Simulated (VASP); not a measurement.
# GaPt3 (P4mm) in VASP: single point with PBEsol

Aim: the single point of GaPt3 with PBEsol.

All numbers are computed with VASP 6.6.1; they aren't measurements. Logs are shortened: lines on timing, memory, paths and dates and some standing lists are left out, and cuts for length are marked.

**1. The cell of the first run**

It takes space group P4mm (No. 99, tetragonal). The conventional cell has a = 3.910 Å, b = 3.910 Å, c = 3.910 Å, α = 90.00°, β = 90.00°, γ = 90.00°. Ga (site symmetry 4mm) has 12 Pt at 2.76 to 2.77 Å within 3.6 Å. Pt (site symmetry 4mm) has 8 Pt at 2.66 to 2.87 Å and 4 Ga at 2.77 Å within 3.5 Å. Pt (site symmetry 2mm) has 8 Pt at 2.66 to 2.87 Å and 4 Ga at 2.76 Å within 3.5 Å.

**2. Single point, PBEsol (one atom moved)**

The input, INCAR:

```
PREC = Accurate
ENCUT = 520
EDIFF = 1E-6
ISMEAR = 0
SIGMA = 0.1
LREAL = False
LASPH = True
NELM = 60
ALGO = Fast
ISIF = 2
LWAVE = False
LCHARG = True
GGA = PS
LELF = True
LVHAR = True
NBANDS = 30
```

The input, KPOINTS:

```
Automatic mesh
0
Gamma
  10 10 10
```

The input, POSCAR:

```
GaPt3
1.0
    3.9098775800      0.0000000000      0.0000000000
    0.0000000000      3.9098775800      0.0000000000
    0.0000000000      0.0000000000      3.9098775800
Ga Pt
1 3
Direct
    0.0000000000      0.0000000000      0.0000000000
    0.0383643725      0.5000000000      0.5000000000
    0.5000000000      0.5000000000      0.0000000000
    0.5000000000      0.0000000000      0.5000000000
```

Potentials or basis: VASP PAW PBE potentials, release 64 (Ga_d, Pt).

Command:

```sh
cat potpaw_PBE.64/Ga_d/POTCAR potpaw_PBE.64/Pt/POTCAR > POTCAR
mpirun -np 1 vasp_std > vasp.out
```

OUTCAR:

```text
PREC = Accurate
   ENCUT = 520
   EDIFF = 1E-6
   ISMEAR = 0
   LREAL = False
   LASPH = True
   NELM = 60
   ISIF = 2
   GGA = PS

 ion  position               nearest neighbor table
   1  0.000  0.000  0.000-   3 2.76   4 2.76   4 2.76   3 2.76   3 2.76   4 2.76   4 2.76   3 2.76
                             2 2.77   2 2.77   2 2.77   2 2.77
   2  0.038  0.500  0.500-   3 2.66   4 2.66   3 2.66   4 2.66   1 2.77   1 2.77   1 2.77   1 2.77
                             3 2.87   4 2.87   3 2.87   4 2.87
   3  0.500  0.500  0.000-   2 2.66   2 2.66   4 2.76   1 2.76   4 2.76   1 2.76   4 2.76   4 2.76
                             1 2.76   1 2.76   2 2.87   2 2.87
   4  0.500  0.000  0.500-   2 2.66   2 2.66   3 2.76   1 2.76   3 2.76   1 2.76   3 2.76   3 2.76
                             1 2.76   1 2.76   2 2.87   2 2.87

  LATTYP: Found a simple cubic cell.
 ALAT       =     3.9098775800

  Lattice vectors:

 A1 = (   3.9098775800,   0.0000000000,   0.0000000000)
 A2 = (   0.0000000000,   3.9098775800,   0.0000000000)
 A3 = (   0.0000000000,   0.0000000000,   3.9098775800)

Analysis of symmetry for initial positions (statically):
=====================================================================
 Subroutine PRICEL returns:
 Original cell was already a primitive cell.

 Routine SETGRP: Setting up the symmetry group for a
 simple cubic supercell.

 Subroutine GETGRP returns: Found  8 space group operations
 (whereof  8 operations were pure point group operations)
 out of a pool of 48 trial point group operations.

The static configuration has the point symmetry C_4v.

Analysis of symmetry for dynamics (positions and initial velocities):
=====================================================================
 Subroutine PRICEL returns:
 Original cell was already a primitive cell.

 Routine SETGRP: Setting up the symmetry group for a
 simple cubic supercell.

 Subroutine GETGRP returns: Found  8 space group operations
 (whereof  8 operations were pure point group operations)
 out of a pool of 48 trial point group operations.

The dynamic configuration has the point symmetry C_4v.

 Subroutine INISYM returns: Found  8 space group operations
 (whereof  8 operations are pure point group operations),
 and found     1 'primitive' translations

----------------------------------------------------------------------------------------

                                     Primitive cell

  volume of cell :      59.7709

  direct lattice vectors                    reciprocal lattice vectors
     3.909877580  0.000000000  0.000000000     0.255762483  0.000000000  0.000000000
     0.000000000  3.909877580  0.000000000     0.000000000  0.255762483  0.000000000
     0.000000000  0.000000000  3.909877580     0.000000000  0.000000000  0.255762483

  length of vectors
     3.909877580  3.909877580  3.909877580     0.255762483  0.255762483  0.255762483

  position of ions in fractional coordinates (direct lattice)
     0.000000000  0.000000000  0.000000000
     0.038364372  0.500000000  0.500000000
     0.500000000  0.500000000  0.000000000
     0.500000000  0.000000000  0.500000000

  ion indices of the primitive-cell ions
   primitive index   ion index
                 1           1
                 2           2
                 3           3
                 4           4

----------------------------------------------------------------------------------------

 KPOINTS: Automatic mesh

Automatic generation of k-mesh.
 Grid dimensions read from file:
 generate k-points for:   10   10   10

 Generating k-lattice:

  Cartesian coordinates                     Fractional coordinates (reciprocal lattice)
     0.025576248  0.000000000  0.000000000     0.100000000  0.000000000  0.000000000
     0.000000000  0.025576248  0.000000000     0.000000000  0.100000000  0.000000000
     0.000000000  0.000000000  0.025576248     0.000000000  0.000000000  0.100000000

  Length of vectors
     0.025576248  0.025576248  0.025576248

  Shift w.r.t. Gamma in fractional coordinates (k-lattice)
     0.000000000  0.000000000  0.000000000

 Subroutine IBZKPT returns following result:
 ===========================================

 Found    126 irreducible k-points:

 Following reciprocal coordinates:
            Coordinates               Weight
  0.000000  0.000000  0.000000      1.000000
  0.100000  0.000000  0.000000      2.000000
  0.000000  0.100000  0.000000      4.000000
  0.200000  0.000000  0.000000      2.000000
  0.000000  0.200000  0.000000      4.000000
  0.300000  0.000000  0.000000      2.000000
[... 16 lines left out ...]
  0.500000  0.100000  0.000000      4.000000
  0.000000  0.500000  0.100000      4.000000
 [... further k-points ...]
   k-points           NKPTS =    126   k-points in BZ     NKDIM =    126   number of bands    NBANDS=     30
   number of dos      NEDOS =    301   number of ions     NIONS =      4
   total plane-waves  NPLWV =  27000
   dimension x,y,z NGX =    30 NGY =   30 NGZ =   30
   dimension x,y,z NGXF=    60 NGYF=   60 NGZF=   60
   ions per type =               1   3
   NGX,Y,Z   is equivalent  to a cutoff of  12.76, 12.76, 12.76 a.u.
   NGXF,Y,Z  is equivalent  to a cutoff of  25.51, 25.51, 25.51 a.u.
 SYSTEM =  unknown system
   PREC   = accura    normal or accurate (medium, high low for compatibility)
   ISTART =      0    job   : 0-new  1-cont  2-samecut
   ICHARG =      2    charge: 1-file 2-atom 10-const
   ISPIN  =      1    spin polarized calculation?
   LNONCOLLINEAR =      F non collinear calculations
   LSORBIT =      F    spin-orbit coupling
   LASPH  =      T    aspherical Exc in radial PAW
   ENCUT  =  520.0 eV  38.22 Ry    6.18 a.u.   7.27  7.27  7.27*2*pi/ulx,y,z
   NELM   =     60;   NELMIN=  2; NELMDL= -5     # of ELM steps
   EDIFF  = 0.1E-05   stopping-criterion for ELM
   LREAL  =      F    real-space projection
   EDIFFG = 0.1E-04   stopping-criterion for IOM
   NSW    =      0    number of steps for IOM
   IBRION =     -1    ionic relax: 0-MD 1-quasi-New 2-CG
   NFREE  =      0    steps in history (QN), initial steepest desc. (CG)
   ISIF   =      2    stress and relaxation
   ISYM   =      2    0-nonsym 1-usesym 2-fastsym
   POTIM  = 0.5000    time-step for ionic-motion
   TEBEG  =    0.0;   TEEND  =   0.0 temperature during run
   PSTRESS=    0.0 pullay stress
   NELECT =      43.0000    total number of electrons
   NUPDOWN=      -1.0000    fix difference up-down
   EMIN   =  10.00;   EMAX   =-10.00  energy-range for DOS
   EFERMI =   0.00;   METHOD = LEGACY
   ISMEAR =     0;   SIGMA  =   0.10  broadening in eV -4-tet -1-fermi 0-gaus
   EFERMI_NEDOS =   21; number of points for ismear=-14 and -15
   IALGO  =     68    algorithm
   IMIX   =      4    mixing-type and parameters
     AMIX     =   0.40;   BMIX     =  1.00
     AMIX_MAG =   1.60;   BMIX_MAG =  1.00
  volume/ion in A,a.u.               =      14.94       100.84
  Fermi-wavevector in a.u.,A,eV,Ry     =   1.466902  2.772043 29.277044  2.151802
  Thomas-Fermi vector in A             =   2.582584
   LORBIT       =      0    0 simple, 1 ext, 2 COOP (PROOUT), +10 PAW based schemes
   GGA     = PS    functional components
   LHFCALC =     F    Hartree Fock is set to
   AEXX    =    0.0000 exact exchange contribution
   IVDW    =     0    specifies the selected vdW correction
   LEPSILON=     F    determine dielectric tensor
   LRPA    =     F    only Hartree local field effects (RPA)
 non-spin polarized calculation
 RMM-DIIS sequential band-by-band and
 Gauss-broadening in eV      SIGMA  =   0.10
  energy-cutoff  :      520.00
  volume of cell :       59.77
 maximum number of plane-waves:      1640
 NGX is ok and might be reduce to    30
   NGX = 15   NGY = 15   NGZ = 15

 number of electron      42.9999991 magnetization

 Free energy of the ion-electron system (eV)
  ---------------------------------------------------
  ext. energy  EPLUGINS =         0.00000000
  ---------------------------------------------------
  free energy    TOTEN  =       -25.87984598 eV

  energy without entropy =      -25.86544533  energy(sigma->0) =      -25.87264565

 E-fermi :  10.1781     XC(G=0): -13.3567

 val. band max:       10.1768756837   @ k =   0.4000   0.4000   0.3000
 cond. band min:      10.1880964906   @ k =   0.3000   0.5000   0.3000
 fundamental gap:      0.0112208069
 Fermi energy:        10.1780672847

 k-point     1 :       0.0000    0.0000    0.0000
  band No.  band energies     occupation
      1      -4.5033      2.00000
      2      -4.5027      2.00000
      3      -4.4835      2.00000
      4      -4.4835      2.00000
      5      -4.4811      2.00000
      6      -0.8281      2.00000
[... 22 lines left out ...]
     29      19.0253      0.00000
     30      19.1342      0.00000

 k-point     2 :       0.1000    0.0000    0.0000
  band No.  band energies     occupation
      1      -4.5000      2.00000
      2      -4.4978      2.00000
      3      -4.4809      2.00000
      4      -4.4809      2.00000
      5      -4.4804      2.00000
      6      -0.7061      2.00000
[... 22 lines left out ...]
     29      19.1292      0.00000
     30      19.7992      0.00000

 k-point     3 :       0.0000    0.1000    0.0000
  band No.  band energies     occupation
      1      -4.5006      2.00000
      2      -4.4974      2.00000
      3      -4.4833      2.00000
      4      -4.4809      2.00000
      5      -4.4782      2.00000
      6      -0.7056      2.00000
[... 22 lines left out ...]
     29      19.1581      0.00000
     30      19.7715      0.00000

 k-point     4 :       0.2000    0.0000    0.0000
  band No.  band energies     occupation
      1      -4.4928      2.00000
      2      -4.4835      2.00000
      3      -4.4786      2.00000
      4      -4.4740      2.00000
      5      -4.4740      2.00000
      6      -0.3457      2.00000
[... 616 lines left out ...]
     29      19.4919      0.00000
     30      20.4779      0.00000

 k-point    23 :       0.5000    0.1000    0.0000
  band No.  band energies     occupation
      1      -4.4720      2.00000
      2      -4.4715      2.00000
      3      -4.4599      2.00000
      4      -4.4559      2.00000
      5      -4.4435      2.00000
      6       1.7046      2.00000
[... 22 lines left out ...]
     29      19.3043      0.00000
     30      20.6689      0.00000

 k-point    24 :       0.0000    0.5000    0.1000
  band No.  band energies     occupation
      1      -4.4751      2.00000
      2      -4.4725      2.00000
      3      -4.4590      2.00000
      4      -4.4558      2.00000
      5      -4.4435      2.00000
      6       1.7274      2.00000
[... 22 lines left out ...]
     29      19.2304      0.00000
     30      20.6567      0.00000

 [... further k-points ...]
[... 5 lines left out ...]
  --------------------------------------------------------------------------------------
  -------------------------------------------------------------------------------------
  Total       -0.6239044     -0.6991703     -0.6991703      0.0000000     -0.0000000      0.0000000
  in kB      -16.7239622    -18.7414871    -18.7414871      0.0000000     -0.0000000      0.0000000
  external PRESSURE =     -18.0689788 kB  Pullay stress =       0.0000000 kB

 VOLUME and BASIS-vectors are now :
 -----------------------------------------------------------------------------
  energy-cutoff  :      520.00
  volume of cell :       59.77
      direct lattice vectors                 reciprocal lattice vectors
     3.909877580  0.000000000  0.000000000     0.255762483  0.000000000  0.000000000
     0.000000000  3.909877580  0.000000000     0.000000000  0.255762483  0.000000000
     0.000000000  0.000000000  3.909877580     0.000000000  0.000000000  0.255762483

 POSITION                                       TOTAL-FORCE (eV/Angst)
 -----------------------------------------------------------------------------------
      0.00000      0.00000      0.00000        -0.197951      0.000000     -0.000000
      0.15000      1.95494      1.95494        -2.271788     -0.000000      0.000000
      1.95494      1.95494      0.00000         1.234869      0.000000     -0.000000
      1.95494      0.00000      1.95494         1.234869      0.000000     -0.000000
 -----------------------------------------------------------------------------------
    total drift:                               -0.000054      0.000000     -0.000000

  FREE ENERGIE OF THE ION-ELECTRON SYSTEM (eV)
  ---------------------------------------------------
  free  energy   TOTEN  =       -25.8798459826 eV

  energy  without entropy=      -25.8654453267  energy(sigma->0) =      -25.87264565
```

Wall time 2.8 min (1 thread of AMD EPYC 9R14 (Zen 4), shared host); peak memory 0.28 GiB.

What came out:

- Free energy: -25.8798 eV
- Pressure: -1.8 GPa
- Largest force: 2.272 eV/Å

Forces on the atoms (eV/Å):
```
Ga  -0.198  0.000  0.000
Pt  -2.272  0.000  0.000
Pt   1.235  0.000  0.000
Pt   1.235  0.000  0.000
```

Caveat: the cell differs from its parent crystal (one atom moved); the PAW data sets were made with another functional, which shifts forces and pressure a little; spin-orbit coupling is left out, which moves the levels of the heavy elements.
